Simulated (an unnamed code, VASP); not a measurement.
# CoSi2: VASP beside the unnamed code, part 2 of 2

One calculation is typed for both programs; each brings its own data sets. How far apart do they land? The cell is taken from a series of runs on this material, whose earlier steps may have relaxed, scaled, displaced or heated it; both programs get it as it stands.

VASP 6.6.1 and the unnamed code.

So far: Set-up; VASP: zone-centre phonons, PBEsol.

## (3) the unnamed code: zone-centre phonons, PBEsol

Level of this step: the unnamed code beside VASP: Kohn-Sham DFT, plane waves, PBEsol (unnamed code).

The unnamed code runs on its PAW soft_1 files.

The same cell, functional, mesh and smearing now go to the unnamed code, which takes its cutoff from its data sets.

Contents of input.yaml:

```yaml
crystal:
  lattice:
    - [0.1438659119, 2.6938899349, 2.6938899349]
    - [2.6938899349, 0.1438659119, 2.6938899349]
    - [2.6938899349, 2.6938899349, 0.1438659119]
  atoms:
    - { symbol: Si, position: [0.2420813667, 0.2420813667, 0.2420813667] }
    - { symbol: Si, position: [0.7579186333, 0.7579186333, 0.7579186333] }
    - { symbol: Co, position: [0.0, 0.0, 0.0] }
kpoints:
  mp_grid: { grid: [16, 16, 16] }
hamiltonian:
  xc: pbesol
  pseudopotentials: { kind: paw, paw: { folder: soft_1 }, xc_functional: pbe }
scf:
  occupations: { method: methfessel_paxton, width: 0.2 }
output:
  eigenvalues: true
phonons:
  method: dfpt
```

Launch:

```sh
dft run input.yaml --threads 4 --pin off --max-ram 10240MiB --backend cpu --events-out ev --progress --plain --runs-dir out
```

Numbers of over 12 decimals in the logs are rounded to 6 here.

Output:

```text
Engine: dft, x86_64-unknown-linux-gnu
Pseudopotentials: kind: paw
Pseudopotential: Si, paw, valence charge 4, recommended cutoff 420 eV (normal), soft_1/Si.paw
Pseudopotential: Co, paw, valence charge 17, recommended cutoff 420 eV (normal), soft_1/Co.paw
Functional definition: PBEsol
  exchange = pbesol_x
  correlation = pbesol_c
Crystal: 3 atoms, lattice volume = 35.970 Å³
Basis set: ecut = 420 eV, 695 PW (Γ), exchange–correlation on 54×54×54 points (8 copies of the dense FFT grid, shifted against one another)
Bands: 17, of which v1, the nominal top of the filled ones, is band 13 counted from 1 (12 counted from 0)
Symmetry: 12 space group operations
k-points: 1098 of 4096 (irreducible under 2 space group operations, time reversal used)
Non-local potential: Si, projectors of the file, l = 0: 2, l = 1: 2, l = 2: 1
Non-local potential: Co, projectors of the file, l = 0: 3, l = 1: 2, l = 2: 3, l = 3: 1
PAW form: soft (Blöchl's): semilocal exchange-correlation on the pseudo side does not see the compensation charge
PAW frozen core: Si, regenerated for the run's functional, and the local potential with it (the file was generated under x = pbe(κ = 0.804, μ = 0.219515), c = pbe(β = 0.066725))
PAW frozen core: Co, regenerated for the run's functional, and the local potential with it (the file was generated under x = pbe(κ = 0.804, μ = 0.219515), c = pbe(β = 0.066725))
PAW one-centre angular grid: Si, 110 points (default); XC on 64 Gauss nodes
PAW one-centre angular grid: Co, 590 points (default); XC on 64 Gauss nodes
Initial density: superposition of atomic densities (chi_scale 0.1, normalization cell, long waves kept (reshape's long-wave potential 0.00 eV rms))
Initial wavefunctions: pseudopotential atomic-orbital guess
Functional: x = pbesol(κ = 0.804, μ = 0.123457), c = pbesol(β = 0.046)
SCF iter   1: F=—  HF=-6338.758950 eV  |F-HF|=—  |Δ(HF+E_count)|=         —  Δρ=1.34e-1  dr2=7.29e0  ethr=3.10e-3  ⟨swp⟩=5.1  Hψ=96037  notcnv=0
preconditioner: auto → Kerker (q_TF=auto, 2.568 Å⁻¹)  [metal: Δε(μ)=0.012 eV  Ē_g=9.159 eV  σ=0.200 eV  W_gap=0.05  n_scr=14 (ndim 8)  ℏωp=25.5 eV  f_vac=0.000  D(μ)=0.83/eV (n_scr^D=2)]
SCF iter   2: F=—  HF=-6338.070212 eV  |F-HF|=—  |Δ(HF+E_count)|=   6.89e-1  S|Δr|=    0.00e0  Δρ=5.92e-2  dr2=1.93e0  ethr=3.10e-3  ⟨swp⟩=2.7  Hψ=38993  notcnv=0  defer=205
SCF iter   3: F=—  HF=-6337.618104 eV  |F-HF|=—  |Δ(HF+E_count)|=   4.52e-1  S|Δr|=    0.00e0  Δρ=2.08e-2  dr2=2.14e-1  ethr=3.10e-3  ⟨swp⟩=2.1  Hψ=32350  notcnv=0  defer=205
SCF iter   4: F=—  HF=-6337.591922 eV  |F-HF|=—  |Δ(HF+E_count)|=   2.62e-2  S|Δr|=    0.00e0  Δρ=9.83e-3  dr2=2.46e-2  ethr=8.56e-4  ⟨swp⟩=1.1  Hψ=27489  notcnv=0  defer=183
SCF iter   5: F=—  HF=-6337.591294 eV  |F-HF|=—  |Δ(HF+E_count)|=   6.28e-4  S|Δr|=    0.00e0  Δρ=3.55e-3  dr2=5.61e-3  ethr=9.86e-5  ⟨swp⟩=1.1  Hψ=19278  notcnv=0  defer=177
SCF iter   6: F=—  HF=-6337.590494 eV  |F-HF|=—  |Δ(HF+E_count)|=   7.99e-4  S|Δr|=    0.00e0  Δρ=1.01e-3  dr2=5.44e-4  ethr=2.24e-5  ⟨swp⟩=1.0  Hψ=18548  notcnv=0  defer=177
SCF iter   7: F=—  HF=-6337.590441 eV  |F-HF|=—  |Δ(HF+E_count)|=   5.36e-5  S|Δr|=    0.00e0  Δρ=1.39e-4  dr2=1.11e-5  ethr=2.18e-6  ⟨swp⟩=2.1  Hψ=27803  notcnv=0  defer=177
SCF iter   8: F=—  HF=-6337.590441 eV  |F-HF|=—  |Δ(HF+E_count)|=   3.22e-7  S|Δr|=    0.00e0  Δρ=1.92e-5  dr2=1.37e-7  ethr=4.45e-8  ⟨swp⟩=2.1  Hψ=23970  notcnv=0  defer=177
SCF iter   9: F=—  HF=-6337.590442 eV  |F-HF|=—  |Δ(HF+E_count)|=   4.70e-7  S|Δr|=    0.00e0  Δρ=4.32e-6  dr2=5.45e-9  ethr=5.49e-10  ⟨swp⟩=2.0  Hψ=28072  notcnv=0  defer=177
SCF iter  10: F=—  HF=-6337.590442 eV  |F-HF|=—  |Δ(HF+E_count)|=  1.82e-10  S|Δr|=    0.00e0  Δρ=5.80e-7  dr2=1.24e-10  ethr=2.18e-11  ⟨swp⟩=2.5  Hψ=29777  notcnv=0  defer=177
SCF iter  11: F=-6337.590442 eV  HF=-6337.590442 eV  |F-HF|=1.82e-12  |Δ(HF+E_count)|=  3.46e-11  S|Δr|=    0.00e0  Δρ=1.03e-7  dr2=3.58e-12  ethr=1.00e-12  ⟨swp⟩=6.8  Hψ=88395  notcnv=0
the search or the solves at the SCF's close seem to have found levels that the self-consistency loop had missed (the run counts 2). By its estimate they hold under 1e-12 electrons; where the run keeps them, the occupations were computed again with them
SCF 1 converged in 11 iterations: F = -6337.590442 eV  dr2 = 3.58e-12
  greatest PAW one-centre occupation: 1.001 electrons in one spin orbital (limit 2), on the Co atom at site 2 (counted from 0), in its partial waves of l = 1
DFPT response loops at Γ: preconditioner auto → Kerker (q_TF=auto, 2.568 Å⁻¹) (partly filled bands, converged f_vac=0.000); β = 1.00, the filter's whole step (`scf.mixing.beta` (0.50) is not read by the response loops under this deck's `scf.mixing.preconditioner`; to damp them name `kerker` or `kerker_dos`, under which they read `scf.mixing.beta`, and type it under 1.00, their step now; both keys bind the ground state too); Broyden in place of MSR1
SCF converged after 11 iterations
Stability not checked: this state was not tested for a lower state beside it, because cold or Methfessel-Paxton smearing, or corrected tetrahedra, fill the levels in a way that the test cannot read (fill_not_monotonic; see scf.lower_state_search)
Free energy (F): -6337.590442 eV
Harris-Foulkes:  -6337.590442 eV  (|F-HF|=1.82e-12)
Internal energy: -6337.590301 eV  (E = F + TS)
E sigma→0 (E₀):  -6337.590406 eV
Entropy (-TS):   -0.000141 eV (-0.047 meV/atom)
Fermi energy:    13.898176 eV
Step filling:    the computed levels leave a gap of 0.0038 eV = 0.0 smearing widths at the electron count; against every level under it full and every level over it empty, smearing changes F+E_penalty+E_count by -0.671 meV and its σ→0 estimate by -0.636 meV
--- Per-component energies (eV) ---
  E_band       = -262.630183
  E_kinetic    = 388.917007
  E_local      = -3834.207564  (includes V_loc(G=0)·N_el)
  E_nonlocal   = 482.393635
  E_hartree    = 1742.910626
  E_xc         = -210.099634
  E_vxc        = -222.839827  (∫ρ·V_xc dr)
  E_paw        = -2537.178842  (= ΣΔE_a)
  E_vpaw       = -562.714818  (= ΣTr[D̂ρ^β])
  E_aug_tail   = 0.000053  (compensation charges beyond the density's cutoff)
  E_ewald      = -2370.577123
  E_core_change = 0.251541  (= ΣΔE_core)
  E_smearing   = -0.000141  (= −TS)
  E_closure    = -0.000000  (closes the sum)
  Σ components = -6337.590442   (vs F -6337.590442, Δ=0.00e0)
--- Band table (eV; the first three rows and the last of 1098) ---
  k-point 0: bands = [... 9 lower, 11.7545, 14.5589, 16.9582, 17.0136, 17.7182, 17.7182, 17.8745, 17.8745]
  k-point 1: bands = [... 9 lower, 11.7372, 14.6278, 16.2116, 16.7578, 17.2236, 17.6577, 18.4034, 18.9275]
  k-point 2: bands = [... 9 lower, 11.6964, 14.7209, 15.0319, 16.4906, 16.7040, 18.0457, 18.5004, 19.0043]
  k-point 1097: bands = [... 9 lower, 11.9535, 11.9535, 13.6612, 13.6612, 17.7087, 18.0398, 18.0398, 19.2699]
--- Phonons (Γ-DFPT): 2 representative perturbations + reference, on 1098 of 4096 k-points (Σ response iterations 6) ---
  k mesh reduced under 2 symmetry operations, with k and −k counted as one. Each operation leaves every solved perturbation unchanged. A smaller set is not used because it would not reduce the number of displacements times k-points to solve
  ASR residual: 2.748e-5 → 0.000e0 eV/Å²; symmetrization residual: 6.897e-7 eV/Å²
  ASR residual per site (eV/Å²): 2.43e-5 2.43e-5 2.75e-5
  Γ frequencies (cm⁻¹): 0.00 0.00 0.00 340.27 340.96 379.77 379.77 382.05 382.05
  non-analytic LO–TO correction: not included (Born effective charges unavailable; polar crystals: no LO–TO splitting at Γ)
```

It took 2.3 min on 4 threads of Intel Xeon at 2.50GHz (Skylake/Cascade Lake), shared host; peak memory 2.1 GiB.

Reading the cycles: dr2 is the Hartree energy of the density residual (eV), the measure of convergence; HF is the Harris–Foulkes estimate of the energy, which meets the free energy F at convergence.

## (4) Side by side

Known differences besides the potentials themselves: the data sets hold 25 valence electrons in the unnamed code (on its PAW soft_1 files) and 17 in VASP; the cutoff is 420 eV in the unnamed code and 600 eV in VASP; the unnamed code makes its cores anew for this functional, VASP keeps those of its PBE data sets. Total energies have different zeros and are not compared.

Compared:

| quantity | unnamed code | VASP | difference |
| --- | --- | --- | --- |
| optical mode 1 (cm⁻¹) | 340.3 | 341.4 | -0.33 % |
| optical mode 2 (cm⁻¹) | 341.0 | 343.7 | -0.79 % |
| optical mode 3 to 4 (cm⁻¹) | 379.8 | 382.0 | -0.58 % |
| optical mode 5 to 6 (cm⁻¹) | 382.1 | 382.8 | -0.20 % |

Modes are paired by rising frequency, not by their patterns, so a pair may set unlike modes beside each other; they are those without the splitting of longitudinal modes.

## (5) What came out

| Quantity | Value |
| --- | --- |
| r.m.s. difference of the optical zone-centre modes, each program's sorted by frequency (zone-centre phonons, PBEsol) | 1.8 cm⁻¹ |
| difference in optical mode 2 (zone-centre phonons, PBEsol) | -0.8 % |

**Reading.** The r.m.s. difference of the optical zone-centre modes, each program's sorted by frequency is 1.8 cm⁻¹ (zone-centre phonons, PBEsol). The data sets hold unlike numbers of valence electrons (25 in the unnamed code and 17 in VASP), so part of the differences may come from the potentials. Among the rows given in per cent, the largest difference of the zone-centre phonons, PBEsol pair is in optical mode 2, -0.8 %. How closely two codes agree says nothing of how well the functional describes the real material.

[Lines on the potential files, build, host, timing and source positions are cut from VASP's logs without a mark.]

[Logs are printed without paths, hosts, clocks, repeated set-up lines and the standing remarks that a program may print on its own settings, such as how far it seeks lower states.]

[Hosts, paths, dates, database ids (printed as entryN), source tags and the programs' standing remarks are cut or masked in the printed files.]

[VASP runs that did not converge can be left out without a line of their own.]
